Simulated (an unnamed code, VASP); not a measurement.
# Sr2Fe2S2OF2: VASP beside the unnamed code

Wanted: the spread between two codes on one cell, functional and k mesh. The cell is taken from a series of VASP runs on this material, whose earlier steps may have relaxed, scaled or displaced it; both programs get it as it stands. Other levels of theory on this material are compared in a session of their own.

Program: the unnamed code. Level of theory: plane waves, with VASP 6.6.1 beside it; single point at PBEsol, DFT+U. Results are calculated unless marked as measured.

## 1. Set-up

It takes space group I4/mmm (No. 139, tetragonal). The conventional cell has a = 4.040 Å, b = 4.040 Å, c = 17.998 Å, α = 90.00°, β = 90.00°, γ = 90.00°. Nearest to Sr lie 4 F at 2.47 Å and 1 O at 3.08 Å and 4 S at 3.18 Å. Nearest to Fe lie 2 O at 2.02 Å and 4 S at 2.63 Å. Nearest to S lie 4 Fe at 2.63 Å and 4 Sr at 3.18 Å. Nearest to F lie 4 Sr at 2.47 Å. Nearest to O lie 4 Fe at 2.02 Å and 2 Sr at 3.08 Å. Farther neighbours and most contacts between anions are not listed.

As a file:

```cif
data_structure
_symmetry_space_group_name_H-M 'P 1'
_symmetry_Int_Tables_number 1
_cell_length_a 9.4415
_cell_length_b 9.4415
_cell_length_c 9.4415
_cell_angle_alpha 155.292
_cell_angle_beta 155.292
_cell_angle_gamma 35.224
_cell_volume 146.88
loop_
_atom_site_label
_atom_site_type_symbol
_atom_site_fract_x
_atom_site_fract_y
_atom_site_fract_z
_atom_site_occupancy
Sr1 Sr 0.32900 0.32900 0.00000 1
Sr2 Sr 0.67100 0.67100 0.00000 1
Fe3 Fe 0.50000 0.00000 0.50000 1
Fe4 Fe 0.00000 0.50000 0.50000 1
S5 S 0.90619 0.90619 0.00000 1
S6 S 0.09381 0.09381 0.00000 1
F7 F 0.75000 0.25000 0.50000 1
F8 F 0.25000 0.75000 0.50000 1
O9 O 0.50000 0.50000 0.00000 1
```

## 2. VASP: single point, PBEsol, DFT+U

A single point gives forces, pressure and levels at one fixed geometry, so differences don't come from the geometry; what else differs is listed under the comparison.

Lines of VASP's logs that name or quote its potential files are left out.

Contents of INCAR:

```
SYSTEM = Sr2Fe2S2OF2
PREC = Accurate
ENCUT = 480
EDIFF = 1E-06
NELM = 150
ISMEAR = 1
SIGMA = 0.15
LREAL = .FALSE.
ALGO = Normal
GGA = PS
NBANDS = 47
ISPIN = 2
MAGMOM = 0 0 3 -3 0 0 0 0 0
LDAU = .TRUE.
LDAUTYPE = 2
LDAUL = -1 2 -1 -1 -1
LDAUU = 0 4 0 0 0
LDAUJ = 0 0 0 0 0
LDAUPRINT = 1
LASPH = .TRUE.
LMAXMIX = 4
LORBIT = 11
LWAVE = .FALSE.
LCHARG = .FALSE.
KPAR = 8
```

Contents of POSCAR:

```
Sr2Fe2S2OF2
1.0
   -2.0200000000      2.0200000000      8.9990000000
    2.0200000000     -2.0200000000      8.9990000000
    2.0200000000      2.0200000000     -8.9990000000
Sr Fe S F O
2 2 2 2 1
Direct
    0.3290000000      0.3290000000      0.0000000000
    0.6710000000      0.6710000000      0.0000000000
    0.5000000000      0.0000000000      0.5000000000
    0.0000000000      0.5000000000      0.5000000000
    0.9061900000      0.9061900000      0.0000000000
    0.0938100000      0.0938100000      0.0000000000
    0.7500000000      0.2500000000      0.5000000000
    0.2500000000      0.7500000000      0.5000000000
    0.5000000000      0.5000000000      0.0000000000
```

Contents of KPOINTS:

```
Automatic mesh
0
Gamma
10 10 10
0 0 0
```

Potentials, in the order of the species: Sr_sv, Fe, S, F and O (PBE family, release 64).

Started as:

```bash
$ mpirun -np 8 vasp_std
```

Numbers of over 12 decimals in the logs are rounded to 6 here.

What it wrote:

```text
[banner, memory and clock lines left out]
running    8 mpi-ranks, on    1 nodes
 distrk:  each k-point on    1 cores,    8 groups
 distr:  one band on    1 cores,    1 groups

 POSCAR found type information on POSCAR SrFeS F O
 POSCAR found :  5 types and       9 ions
|                                                                             |
|           W    W    AA    RRRRR   N    N  II  N    N   GGGG   !!!           |
|           W    W   A  A   R    R  NN   N  II  NN   N  G    G  !!!           |
|           W    W  A    A  R    R  N N  N  II  N N  N  G       !!!           |
|           W WW W  AAAAAA  RRRRR   N  N N  II  N  N N  G  GGG   !            |
|           WW  WW  A    A  R   R   N   NN  II  N   NN  G    G                |
|           W    W  A    A  R    R  N    N  II  N    N   GGGG   !!!           |
|                                                                             |
|     For optimal performance we recommend to set                             |
|       NCORE = 2 up to number-of-cores-per-socket                            |
|     NCORE specifies how many cores store one orbital (NPAR=cpu/NCORE).      |
|     This setting can greatly improve the performance of VASP for DFT.       |
|     The default, NCORE=1 might be grossly inefficient on modern             |
|     multi-core architectures or massively parallel machines. Do your        |
|     Unfortunately you need to use the default for GW and RPA                |
|     calculations (for HF NCORE is supported but not extensively tested      |
|     yet).                                                                   |
|                                                                             |

|                                                                             |
|               ----> ADVICE to this user running VASP <----                  |
|                                                                             |
|     You enforced a specific xc type in the INCAR file but a different       |
|     [... a line on the potential file left out ...]
|     I HOPE YOU KNOW WHAT YOU ARE DOING!                                     |
|                                                                             |

 LDA part: xc-table for (Slater+PW92), standard interpolation
 POSCAR, INCAR and KPOINTS ok, starting setup
 FFT: planning ... GRIDC
 FFT: planning ... GRID_SOFT
 FFT: planning ... GRID
 WAVECAR not read
 entering main loop
       N       E                     dE             d eps       ncg     rms          rms(c)
DAV:   1     0.689245336580E+03    0.68925E+03   -0.29279E+04 19176   0.137E+03
DAV:   2     0.360842413537E+02   -0.65316E+03   -0.61368E+03 20029   0.375E+02
DAV:   3    -0.514930944883E+02   -0.87577E+02   -0.85575E+02 23045   0.153E+02
DAV:   4    -0.583104722596E+02   -0.68174E+01   -0.67484E+01 30570   0.388E+01
DAV:   5    -0.586406327067E+02   -0.33016E+00   -0.32923E+00 31311   0.730E+00    0.356E+01
DAV:   6    -0.551663003002E+02    0.34743E+01   -0.83797E+01 28394   0.765E+01    0.423E+01
DAV:   7    -0.543523390952E+02    0.81396E+00   -0.13308E+01 26461   0.376E+01    0.195E+01
DAV:   8    -0.546673429201E+02   -0.31500E+00   -0.28993E+00 29922   0.155E+01    0.971E+00
DAV:   9    -0.547765005477E+02   -0.10916E+00   -0.45587E-01 30719   0.626E+00    0.163E+00
DAV:  10    -0.547915784433E+02   -0.15078E-01   -0.85222E-02 27736   0.236E+00    0.792E-01
DAV:  11    -0.547965447541E+02   -0.49663E-02   -0.22641E-02 28128   0.106E+00    0.378E-01
DAV:  12    -0.547973231817E+02   -0.77843E-03   -0.24238E-03 28401   0.352E-01    0.204E-01
DAV:  13    -0.547976186897E+02   -0.29551E-03   -0.11439E-03 29575   0.227E-01    0.971E-02
DAV:  14    -0.547976806312E+02   -0.61941E-04   -0.17539E-04 28993   0.922E-02    0.508E-02
DAV:  15    -0.547977076144E+02   -0.26983E-04   -0.18733E-04 27233   0.733E-02    0.294E-02
DAV:  16    -0.547977034608E+02    0.41536E-05   -0.35030E-05 28618   0.379E-02    0.130E-02
DAV:  17    -0.547977026090E+02    0.85182E-06   -0.11557E-05 24940   0.206E-02    0.652E-03
DAV:  18    -0.547977030065E+02   -0.39749E-06   -0.21812E-06 15458   0.114E-02
   1 F= -.54797703E+02 E0= -.54799828E+02  d E =0.637524E-02  mag=     0.0000
```

Parts of OUTCAR (step 2):

```text
ion  position               nearest neighbor table
   1  0.329  0.329  0.000-   7 2.47   8 2.47   8 2.47   7 2.47   9 3.08   5 3.18   5 3.18   5 3.18
                             5 3.18   4 3.68   4 3.68   3 3.68   3 3.68   2 4.03   2 4.03   2 4.03
   2  0.671  0.671  0.000-   8 2.47   7 2.47   7 2.47   8 2.47   9 3.08   6 3.18   6 3.18   6 3.18
                             6 3.18   3 3.68   3 3.68   4 3.68   4 3.68   1 4.03   1 4.03   1 4.03
   3  0.500  0.000  0.500-   9 2.02   9 2.02   6 2.63   6 2.63   5 2.63   5 2.63   4 2.86   4 2.86
                             4 2.86   4 2.86   2 3.68   2 3.68   1 3.68   1 3.68
   4  0.000  0.500  0.500-   9 2.02   9 2.02   6 2.63   6 2.63   5 2.63   5 2.63   3 2.86   3 2.86
                             3 2.86   3 2.86   2 3.68   1 3.68   1 3.68   2 3.68
   5  0.906  0.906  0.000-   3 2.63   4 2.63   3 2.63   4 2.63   1 3.18   1 3.18   1 3.18   1 3.18

  LATTYP: Found a body centered tetragonal cell.
 ALAT       =     4.0400000000
 C/A-ratio  =     4.4549504950

 Subroutine GETGRP returns: Found 16 space group operations
 (whereof 16 operations were pure point group operations)

The static configuration has the point symmetry D_4h.

 Found    102 irreducible k-points:

   k-points           NKPTS =    102   k-points in BZ     NKDIM =    102   number of bands    NBANDS=     47

   dimension x,y,z NGX =    70 NGY =   70 NGZ =   70
   dimension x,y,z NGXF=   140 NGYF=  140 NGZF=  140

   ENCUT  =  480.0 eV  35.28 Ry    5.94 a.u.  16.87 16.87 16.87*2*pi/ulx,y,z

   NELECT =      68.0000    total number of electrons

 k-points in reciprocal lattice and weights: Automatic mesh
   0.00000000  0.00000000  0.00000000       0.001
   0.10000000  0.00000000  0.00000000       0.008
   0.20000000  0.00000000  0.00000000       0.008
   0.30000000  0.00000000  0.00000000       0.008
   0.40000000 -0.00000000  0.00000000       0.008
   0.50000000  0.00000000  0.00000000       0.004
   0.10000000  0.10000000  0.00000000       0.008
   0.20000000  0.10000000  0.00000000       0.016
   0.30000000  0.10000000  0.00000000       0.016
[...]
o =  0.9804  v =  0.0000  0.0000  0.0000  0.0000  0.0000  0.0000  0.0000  0.0000 -1.0000  0.0000      0.0000  0.0000  0.0000  0.0000  0.0000  0.0000  0.0000  0.0000  0.0000  0.0000
  o =  1.0106  v =  0.0000  0.0000  0.0000  0.0000  0.0000  0.0000 -0.0000  0.4762  0.0000  0.8794      0.0000  0.0000  0.0000  0.0000  0.0000  0.0000  0.0000  0.0000  0.0000  0.0000

 average (electrostatic) potential at core
       1 -36.1573       2 -36.1573       3 -45.7301       4 -45.7301       5 -86.8808
       6 -86.8808       7 -75.6719       8 -75.6719       9 -71.7994

 E-fermi :   3.2099

 spin component 1
 k-point     1 :       0.0000    0.0000    0.0000
  band No.  band energies     occupation
    ...
     30       2.1417      1.00000
     31       2.1763      1.00000
     32       2.5178      1.00000
     33       2.5856      1.00000
     34       2.9114      1.00825
     35       5.7819     -0.00000
     36       5.9807     -0.00000
     37       6.0923     -0.00000
     38       6.5905      0.00000
     39       6.8115      0.00000
    ...

 k-point     2 :       0.1000    0.0000    0.0000
  band No.  band energies     occupation
    ...
     30       1.9119      1.00000
     31       2.1567      1.00000
     32       2.5215      1.00000
     33       2.5713      1.00000
     34       2.7857      1.00024
     35       5.8365     -0.00000
     36       6.0605     -0.00000
     37       6.0933     -0.00000
     38       6.9595      0.00000
     39       7.0834      0.00000
    ...

 k-point     3 :       0.2000    0.0000    0.0000
  band No.  band energies     occupation
    ...
     30       1.7565      1.00000
     31       2.1067      1.00000
     32       2.3201      1.00000
     33       2.5415      1.00000
     34       2.7385      1.00004
     35       5.9794     -0.00000
     36       6.1847     -0.00000
     37       6.2428      0.00000
     38       7.0791      0.00000
     39       7.5658      0.00000
    ...

 k-point     4 :       0.3000    0.0000    0.0000
  band No.  band energies     occupation
    ...
     30       1.7062      1.00000
     31       1.9611      1.00000
     32       2.0464      1.00000
     33       2.5751      1.00000
     34       2.8378      1.00126
     35       6.1566     -0.00000
     36       6.3835      0.00000
     37       6.4201      0.00000
     38       7.0154      0.00000
     39       7.5921      0.00000
    ...

 k-point     5 :       0.4000   -0.0000    0.0000
  band No.  band energies     occupation
    ...
     30       1.6677      1.00000
     31       1.7028      1.00000
     32       1.9980      1.00000
     33       2.6085      1.00000
     34       2.9563      1.01896
     35       6.3016      0.00000
     36       6.5338      0.00000
     37       6.6085      0.00000
     38       6.9646      0.00000
     39       7.2561      0.00000
    ...

 k-point     6 :       0.5000    0.0000    0.0000
  band No.  band energies     occupation
    ...
     30       1.6107      1.00000
     31       1.6535      1.00000
     32       1.9793      1.00000
     33       2.6223      1.00000
     34       3.0103      1.03397
     35       6.3576      0.00000
     36       6.5765      0.00000
     37       6.7158      0.00000
     38       6.9455      0.00000
     39       7.1229      0.00000
    ...

  Total       -1.9530063     -1.9530063     -1.6295786     -0.0000000     -0.0000000      0.0000000
  in kB      -21.3038086    -21.3038086    -17.7757903     -0.0000000     -0.0000000      0.0000000
  external PRESSURE =     -20.1278025 kB  Pullay stress =       0.0000000 kB

  energy-cutoff  :      480.00
  volume of cell :      146.88
      direct lattice vectors                 reciprocal lattice vectors
    -2.020000000  2.020000000  8.999000000     0.000000000  0.247524752  0.055561729
     2.020000000 -2.020000000  8.999000000     0.247524752  0.000000000  0.055561729
     2.020000000  2.020000000 -8.999000000     0.247524752  0.247524752  0.000000000

 POSITION                                       TOTAL-FORCE (eV/Angst)
 -----------------------------------------------------------------------------------
      0.00000      0.00000      5.92134         0.000000      0.000000     -0.005262
      0.00000      0.00000     12.07666        -0.000000     -0.000000      0.005262
      0.00000      2.02000      0.00000         0.000000      0.000000      0.000000
      2.02000      0.00000      0.00000         0.000000      0.000000      0.000000
      0.00000      0.00000     16.30961         0.000000      0.000000      0.077779
      0.00000      0.00000      1.68839        -0.000000     -0.000000     -0.077779
     -0.00000      2.02000      4.49950         0.000000      0.000000      0.000000
      2.02000     -0.00000      4.49950         0.000000      0.000000      0.000000
      0.00000      0.00000      8.99900         0.000000      0.000000      0.000000
 -----------------------------------------------------------------------------------
    total drift:                                0.000000      0.000000     -0.000000

  FREE ENERGIE OF THE ION-ELECTRON SYSTEM (eV)
  ---------------------------------------------------
  free  energy   TOTEN  =       -54.7977030065 eV

  energy  without entropy=      -54.8040782477  energy(sigma->0) =      -54.79982809

 total charge
# of ion       s       p       d       tot
------------------------------------------
    1        1.999   5.757   0.192   7.948
    2        1.999   5.757   0.192   7.948
    3        0.322   0.385   6.113   6.820
    4        0.322   0.385   6.113   6.820
    5        1.313   2.407   0.000   3.721
    6        1.313   2.407   0.000   3.721
    7        1.738   4.367   0.000   6.105
    8        1.738   4.367   0.000   6.105
    9        1.556   3.466   0.000   5.022
--------------------------------------------------
tot         12.300  29.300  12.609  54.209

 magnetization (x)
# of ion       s       p       d       tot
------------------------------------------
    1        0.000   0.000   0.000   0.000
    2        0.000   0.000   0.000   0.000
    3        0.028   0.026   3.576   3.629
    4       -0.028  -0.026  -3.576  -3.629
    5        0.000   0.000   0.000   0.000
    6        0.000   0.000   0.000   0.000
    7        0.000   0.000   0.000   0.000
    8        0.000   0.000   0.000   0.000
    9        0.000   0.000   0.000   0.000
--------------------------------------------------
tot          0.000   0.000   0.000   0.000

[... 6 further parts left out ...]
```

Methfessel-Paxton smearing is not meant for a cell with a gap.

[end of part 1 of 2]

[Lines on the potential files, build, host, timing and source positions are cut from VASP's logs without a mark.]

[Logs are printed without paths, hosts, clocks, repeated set-up lines and the standing remarks that a program may print on its own settings, such as how far it seeks lower states.]

[Hosts, paths, dates, database ids (printed as entryN), source tags and the programs' standing remarks are cut or masked in the printed files.]
